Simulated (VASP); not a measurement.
# SrCd (Pm-3m) in VASP: single point with PBEsol

Aim: the single point of SrCd with PBEsol.

Everything below comes from runs of VASP 6.6.1. Logs are shortened: lines on timing, memory, paths and dates and some standing lists are left out, and cuts for length are marked.

## 1. The cell of the first run

Symmetry: Pm-3m, No. 221, cubic system. The conventional cell has a = 3.978 Å, b = 3.978 Å, c = 3.978 Å, α = 90.00°, β = 90.00°, γ = 90.00°. Sr (site symmetry m-3m) has 8 Cd at 3.45 Å and 6 Sr at 3.98 Å within 4.5 Å. Within 4.5 Å of Cd (site symmetry m-3m) lie 8 Sr at 3.45 Å and 6 Cd at 3.98 Å.

## 2. Single point, PBEsol

Contents of INCAR:

```
SYSTEM = SrCd
PREC     = Accurate       ! precision mode
ENCUT    = 520            ! plane-wave cutoff, eV
EDIFF    = 1E-7           ! SCF threshold, eV
ISMEAR   = -1             ! smearing method
SIGMA    = 0.05           ! smearing width, eV
LREAL    = .False.        ! projectors in reciprocal space
LASPH    = .True.         ! aspherical terms in the spheres
NELM     = 100            ! most SCF steps
ALGO     = Normal         ! electronic algorithm
ISIF     = 2              ! what is computed and relaxed
LWAVE    = .False.        ! write WAVECAR
LCHARG   = .False.        ! write CHGCAR
GGA      = PS             ! functional
NBANDS   = 18             ! bands
```

Contents of KPOINTS:

```
regular mesh
0
Gamma
  11 11 11
  0 0 0
```

Contents of POSCAR:

```
SrCd
1.0
    3.9783639802      0.0000000000      0.0000000000
    0.0000000000      3.9783639802      0.0000000000
    0.0000000000      0.0000000000      3.9783639802
Sr Cd
1 1
Direct
    0.5000000000      0.5000000000      0.5000000000
    0.0000000000      0.0000000000      0.0000000000
```

Potentials or basis: VASP PAW PBE potentials, release 64 (Sr_sv, Cd).

Run with:

```console
$ cat potpaw_PBE.64/Sr_sv/POTCAR potpaw_PBE.64/Cd/POTCAR > POTCAR
$ mpirun -np 1 vasp_std > vasp.out
```

OUTCAR:

```text
SYSTEM = SrCd
   PREC = Accurate
   ENCUT = 520
   EDIFF = 1E-7
   ISMEAR = -1
   LREAL = .False.
   LASPH = .True.
   NELM = 100
   ISIF = 2
   GGA = PS

 ion  position               nearest neighbor table
   1  0.500  0.500  0.500-   2 3.45   2 3.45   2 3.45   2 3.45   2 3.45   2 3.45   2 3.45   2 3.45

   2  0.000  0.000  0.000-   1 3.45   1 3.45   1 3.45   1 3.45   1 3.45   1 3.45   1 3.45   1 3.45

  LATTYP: Found a simple cubic cell.
 ALAT       =     3.9783639802

  Lattice vectors:

 A1 = (   3.9783639802,   0.0000000000,   0.0000000000)
 A2 = (   0.0000000000,   3.9783639802,   0.0000000000)
 A3 = (   0.0000000000,   0.0000000000,   3.9783639802)

Analysis of symmetry for initial positions (statically):
=====================================================================
 Subroutine PRICEL returns:
 Original cell was already a primitive cell.

 Routine SETGRP: Setting up the symmetry group for a
 simple cubic supercell.

 Subroutine GETGRP returns: Found 48 space group operations
 (whereof 48 operations were pure point group operations)
 out of a pool of 48 trial point group operations.

The static configuration has the point symmetry O_h .

Analysis of symmetry for dynamics (positions and initial velocities):
=====================================================================
 Subroutine PRICEL returns:
 Original cell was already a primitive cell.

 Routine SETGRP: Setting up the symmetry group for a
 simple cubic supercell.

 Subroutine GETGRP returns: Found 48 space group operations
 (whereof 48 operations were pure point group operations)
 out of a pool of 48 trial point group operations.

The dynamic configuration has the point symmetry O_h .

 Subroutine INISYM returns: Found 48 space group operations
 (whereof 48 operations are pure point group operations),
 and found     1 'primitive' translations

----------------------------------------------------------------------------------------

                                     Primitive cell

  volume of cell :      62.9671

  direct lattice vectors                    reciprocal lattice vectors
     3.978363980  0.000000000  0.000000000     0.251359605  0.000000000  0.000000000
     0.000000000  3.978363980  0.000000000     0.000000000  0.251359605  0.000000000
     0.000000000  0.000000000  3.978363980     0.000000000  0.000000000  0.251359605

  length of vectors
     3.978363980  3.978363980  3.978363980     0.251359605  0.251359605  0.251359605

  position of ions in fractional coordinates (direct lattice)
     0.500000000  0.500000000  0.500000000
     0.000000000  0.000000000  0.000000000

  ion indices of the primitive-cell ions
   primitive index   ion index
                 1           1
                 2           2

----------------------------------------------------------------------------------------

 KPOINTS: regular mesh

Automatic generation of k-mesh.
 Grid dimensions read from file:
 generate k-points for:   11   11   11

 Generating k-lattice:

  Cartesian coordinates                     Fractional coordinates (reciprocal lattice)
     0.022850873  0.000000000  0.000000000     0.090909091  0.000000000  0.000000000
     0.000000000  0.022850873  0.000000000     0.000000000  0.090909091  0.000000000
     0.000000000  0.000000000  0.022850873     0.000000000  0.000000000  0.090909091

  Length of vectors
     0.022850873  0.022850873  0.022850873

  Shift w.r.t. Gamma in fractional coordinates (k-lattice)
     0.000000000  0.000000000  0.000000000

 Subroutine IBZKPT returns following result:
 ===========================================

 Found     56 irreducible k-points:

 Following reciprocal coordinates:
            Coordinates               Weight
  0.000000  0.000000  0.000000      1.000000
  0.090909  0.000000  0.000000      6.000000
  0.181818  0.000000  0.000000      6.000000
  0.272727  0.000000  0.000000      6.000000
  0.363636  0.000000  0.000000      6.000000
  0.454545  0.000000  0.000000      6.000000
[... 16 lines left out ...]
  0.181818  0.090909  0.090909     24.000000
  0.272727  0.090909  0.090909     24.000000
 [... further k-points ...]
   k-points           NKPTS =     56   k-points in BZ     NKDIM =     56   number of bands    NBANDS=     18
   number of dos      NEDOS =    301   number of ions     NIONS =      2
   total plane-waves  NPLWV =  27000
   dimension x,y,z NGX =    30 NGY =   30 NGZ =   30
   dimension x,y,z NGXF=    60 NGYF=   60 NGZF=   60
   ions per type =               1   1
   NGX,Y,Z   is equivalent  to a cutoff of  12.54, 12.54, 12.54 a.u.
   NGXF,Y,Z  is equivalent  to a cutoff of  25.07, 25.07, 25.07 a.u.
 SYSTEM =  SrCd
   PREC   = accura    normal or accurate (medium, high low for compatibility)
   ISTART =      0    job   : 0-new  1-cont  2-samecut
   ICHARG =      2    charge: 1-file 2-atom 10-const
   ISPIN  =      1    spin polarized calculation?
   LNONCOLLINEAR =      F non collinear calculations
   LSORBIT =      F    spin-orbit coupling
   LASPH  =      T    aspherical Exc in radial PAW
   ENCUT  =  520.0 eV  38.22 Ry    6.18 a.u.   7.40  7.40  7.40*2*pi/ulx,y,z
   NELM   =    100;   NELMIN=  2; NELMDL= -5     # of ELM steps
   EDIFF  = 0.1E-06   stopping-criterion for ELM
   LREAL  =      F    real-space projection
   EDIFFG = 0.1E-05   stopping-criterion for IOM
   NSW    =      0    number of steps for IOM
   IBRION =     -1    ionic relax: 0-MD 1-quasi-New 2-CG
   NFREE  =      0    steps in history (QN), initial steepest desc. (CG)
   ISIF   =      2    stress and relaxation
   ISYM   =      2    0-nonsym 1-usesym 2-fastsym
   POTIM  = 0.5000    time-step for ionic-motion
   TEBEG  =    0.0;   TEEND  =   0.0 temperature during run
   PSTRESS=    0.0 pullay stress
   NELECT =      22.0000    total number of electrons
   NUPDOWN=      -1.0000    fix difference up-down
   EMIN   =  10.00;   EMAX   =-10.00  energy-range for DOS
   EFERMI =   0.00;   METHOD = LEGACY
   ISMEAR =    -1;   SIGMA  =   0.05  broadening in eV -4-tet -1-fermi 0-gaus
   EFERMI_NEDOS =   21; number of points for ismear=-14 and -15
   IALGO  =     38    algorithm
   IMIX   =      4    mixing-type and parameters
     AMIX     =   0.40;   BMIX     =  1.00
     AMIX_MAG =   1.60;   BMIX_MAG =  1.00
  volume/ion in A,a.u.               =      31.48       212.46
  Fermi-wavevector in a.u.,A,eV,Ry     =   1.153040  2.178931 18.088977  1.329502
  Thomas-Fermi vector in A             =   2.289687
   LORBIT       =      0    0 simple, 1 ext, 2 COOP (PROOUT), +10 PAW based schemes
   GGA     = PS    functional components
   LHFCALC =     F    Hartree Fock is set to
   AEXX    =    0.0000 exact exchange contribution
   IVDW    =     0    specifies the selected vdW correction
   LEPSILON=     F    determine dielectric tensor
   LRPA    =     F    only Hartree local field effects (RPA)
 non-spin polarized calculation
  energy-cutoff  :      520.00
  volume of cell :       62.97
 maximum number of plane-waves:      1743
 NGX is ok and might be reduce to    30
   NGX = 15   NGY = 15   NGZ = 15

 number of electron      22.0000006 magnetization

 Free energy of the ion-electron system (eV)
  ---------------------------------------------------
  ext. energy  EPLUGINS =         0.00000000
  ---------------------------------------------------
  free energy    TOTEN  =        -3.68038466 eV

  energy without entropy =       -3.66812148  energy(sigma->0) =       -3.67425307

 E-fermi :   2.2035     XC(G=0):  -9.3645

 val. band max:        2.1993016269   @ k =   0.2727   0.2727   0.0909
 cond. band min:       2.2375079246   @ k =   0.3636   0.3636   0.1818
 fundamental gap:      0.0382062977
 Fermi energy:         2.2035441623

 k-point     1 :       0.0000    0.0000    0.0000
  band No.  band energies     occupation
      1     -33.3960      2.00000
      2     -15.3545      2.00000
      3     -15.3545      2.00000
      4     -15.3545      2.00000
      5      -6.3989      2.00000
      6      -6.3989      2.00000
[... 10 lines left out ...]
     17       7.5504      0.00000
     18       7.5504      0.00000

 k-point     2 :       0.0909    0.0000    0.0000
  band No.  band energies     occupation
      1     -33.3950      2.00000
      2     -15.3751      2.00000
      3     -15.3531      2.00000
      4     -15.3531      2.00000
      5      -6.3965      2.00000
      6      -6.3843      2.00000
[... 10 lines left out ...]
     17       7.9157      0.00000
     18       7.9157      0.00000

 k-point     3 :       0.1818    0.0000    0.0000
  band No.  band energies     occupation
      1     -33.3921      2.00000
      2     -15.4297      2.00000
      3     -15.3491      2.00000
      4     -15.3491      2.00000
      5      -6.3901      2.00000
      6      -6.3453      2.00000
[... 10 lines left out ...]
     17       8.6132      0.00000
     18       8.6132      0.00000

 k-point     4 :       0.2727    0.0000    0.0000
  band No.  band energies     occupation
      1     -33.3884      2.00000
      2     -15.5000      2.00000
      3     -15.3440      2.00000
      4     -15.3440      2.00000
      5      -6.3818      2.00000
      6      -6.2944      2.00000
[... 10 lines left out ...]
     17       9.4179      0.00000
     18       9.4179      0.00000

 k-point     5 :       0.3636    0.0000    0.0000
  band No.  band energies     occupation
      1     -33.3849      2.00000
      2     -15.5632      2.00000
      3     -15.3392      2.00000
      4     -15.3392      2.00000
      5      -6.3740      2.00000
      6      -6.2649      2.00000
[... 10 lines left out ...]
     17       9.8156      0.00000
     18      10.3027      0.00000

 k-point     6 :       0.4545    0.0000    0.0000
  band No.  band energies     occupation
      1     -33.3829      2.00000
      2     -15.6002      2.00000
      3     -15.3364      2.00000
      4     -15.3364      2.00000
      5      -6.3695      2.00000
      6      -6.2697      2.00000
[... 307 lines left out ...]
 k-point    21 :       0.4545    0.4545    0.0000
  band No.  band energies     occupation
      1     -33.3704      2.00000
      2     -15.5575      2.00000
      3     -15.5564      2.00000
      4     -15.3113      2.00000
      5      -6.3974      2.00000
      6      -6.3101      2.00000
[... 10 lines left out ...]
     17       8.6658      0.00000
     18       8.7660      0.00000

 k-point    22 :       0.0909    0.0909    0.0909
  band No.  band energies     occupation
      1     -33.3928      2.00000
      2     -15.3758      2.00000
      3     -15.3698      2.00000
      4     -15.3698      2.00000
      5      -6.3738      2.00000
      6      -6.3738      2.00000
[... 10 lines left out ...]
     17       7.8724      0.00000
     18       8.1603      0.00000

 k-point    23 :       0.1818    0.0909    0.0909
  band No.  band energies     occupation
      1     -33.3900      2.00000
      2     -15.4259      2.00000
      3     -15.3685      2.00000
      4     -15.3658      2.00000
      5      -6.3684      2.00000
      6      -6.3350      2.00000
[... 10 lines left out ...]
     17       8.5227      0.00000
     18       8.6480      0.00000

 k-point    24 :       0.2727    0.0909    0.0909
  band No.  band energies     occupation
      1     -33.3863      2.00000
      2     -15.4948      2.00000
      3     -15.3623      2.00000
      4     -15.3604      2.00000
      5      -6.3613      2.00000
      6      -6.2844      2.00000
[... 10 lines left out ...]
     17       8.9656      0.00000
     18       9.4713      0.00000

 [... further k-points ...]
[... 5 lines left out ...]
  --------------------------------------------------------------------------------------
  -------------------------------------------------------------------------------------
  Total        0.0314918      0.0314918      0.0314918     -0.0000000      0.0000000     -0.0000000
  in kB        0.8012986      0.8012986      0.8012986     -0.0000000      0.0000000     -0.0000000
  external PRESSURE =       0.8012986 kB  Pullay stress =       0.0000000 kB

 VOLUME and BASIS-vectors are now :
 -----------------------------------------------------------------------------
  energy-cutoff  :      520.00
  volume of cell :       62.97
      direct lattice vectors                 reciprocal lattice vectors
     3.978363980  0.000000000  0.000000000     0.251359605  0.000000000  0.000000000
     0.000000000  3.978363980  0.000000000     0.000000000  0.251359605  0.000000000
     0.000000000  0.000000000  3.978363980     0.000000000  0.000000000  0.251359605

 POSITION                                       TOTAL-FORCE (eV/Angst)
 -----------------------------------------------------------------------------------
      1.98918      1.98918      1.98918         0.000000      0.000000      0.000000
      0.00000      0.00000      0.00000         0.000000      0.000000      0.000000
 -----------------------------------------------------------------------------------
    total drift:                                0.000000      0.000000     -0.000000

  FREE ENERGIE OF THE ION-ELECTRON SYSTEM (eV)
  ---------------------------------------------------
  free  energy   TOTEN  =        -3.6803846642 eV

  energy  without entropy=       -3.6681214791  energy(sigma->0) =       -3.67425307
```

Run time: 21 s. Hardware: 1 thread of Intel Xeon 6975P-C (Granite Rapids), shared host; peak memory 0.21 GiB.

What came out:

| Item | Value |
| --- | --- |
| Free energy | -3.6804 eV |
| Pressure | 0.1 GPa |
| Band gap on the k mesh | zero (band 11 reaches 3.57 eV, above the bottom of band 12 at 1.47 eV) |

Levels at points of the mesh, in eV from the Fermi level:
| k point | band 8 | band 9 | band 10 | band 11 | band 12 | band 13 | band 14 | band 15 |
| --- | --- | --- | --- | --- | --- | --- | --- | --- |
| (0.00, 0.00, 0.00) | -8.44 | -8.44 | -5.85 | 1.37 | 1.37 | 4.12 | 4.12 | 4.12 |

Caveat: the PAW data sets were made with another functional, which shifts forces and pressure a little.
